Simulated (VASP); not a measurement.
**CrN: optical spectrum with LDA+U**

CrN:

```
Cr N
1.0
     0.00000    2.19986    2.19986
     2.19986    0.00000    2.19986
     2.19986    2.19986    0.00000
Cr N
1 1
Direct
  0.75000 0.75000 0.75000
  0.00000 0.00000 0.00000
```

The cell comes from a database or a generator and needn't be the stable form of this composition.

```
Program                : VASP 6.6.1
Task                   : optical spectrum
Functional             : LDA
Potentials or basis    : VASP PAW LDA potentials, release 64 (Cr_pv, N)
Cutoff                 : 520 eV
k mesh                 : 10 × 10 × 10
Occupations            : tetrahedron
Spin                   : collinear spin, ferromagnetic start
Starting moments       : [3.0, 0.0] μB
Hubbard terms          : Cr d U = 2 eV, J = 0.5 eV
LDAUTYPE               : 2
Hund's J               : 0.5
Further INCAR settings : ALGO = Normal; EDIFF = 1e-07; NBANDS = 32
```

```yaml
Pressure: -10.3 GPa
Band_gap_on_the_k_mesh: none (metal or under the smearing width)
Net_moment: 2.08 μB per cell
Site_moments: Cr +2.13; N -0.12 μB
Valence_electrons_inside_the_program's_atomic_spheres: Cr 11.02; N 3.71
```

Levels at points of the mesh, in eV from the Fermi level:
Spin up:
| k point | band 6 | band 7 | band 8 | band 9 | band 10 | band 11 | band 12 | band 13 |
| --- | --- | --- | --- | --- | --- | --- | --- | --- |
| (0.00, 0.00, 0.00) | -5.70 | -5.70 | -1.81 | -1.81 | 2.65 | 3.63 | 4.01 | 4.01 |
| (0.50, 0.00, 0.00) | -5.27 | -5.27 | -1.32 | -1.32 | -0.34 | 2.41 | 2.41 | 3.63 |
| (0.50, 0.50, 0.00) | -3.97 | -3.97 | -2.26 | -1.18 | -0.01 | 0.52 | 0.52 | 3.63 |
Spin down:
| k point | band 5 | band 6 | band 7 | band 8 | band 9 | band 10 |
| --- | --- | --- | --- | --- | --- | --- |
| (0.00, 0.00, 0.00) | -5.02 | -5.02 | -5.02 | 1.30 | 1.30 | 2.89 |
| (0.50, 0.00, 0.00) | -6.24 | -4.48 | -4.48 | 1.19 | 1.55 | 1.55 |
| (0.50, 0.50, 0.00) | -6.60 | -3.66 | -3.66 | -1.05 | 2.10 | 2.11 |

Eigenvalues of the final occupation matrices:
```tsv
site	spin	trace	eigenvalues
site 1 d	1	3.21	0.52 0.52 0.52 0.83 0.83
site 1 d	2	1.11	0.10 0.10 0.30 0.30 0.30
```

Wall time 32 s on 1 thread of AMD EPYC 9R45 96-Core Processor (Zen 5), with other jobs on the host, peak memory 0.14 GiB.

Caveat: a cell with one magnetic atom can't hold antiferromagnetic order, which such compounds often take; tetrahedron occupations give inexact forces and stress in metals. The state reached can hang on the start; a lower one may exist.
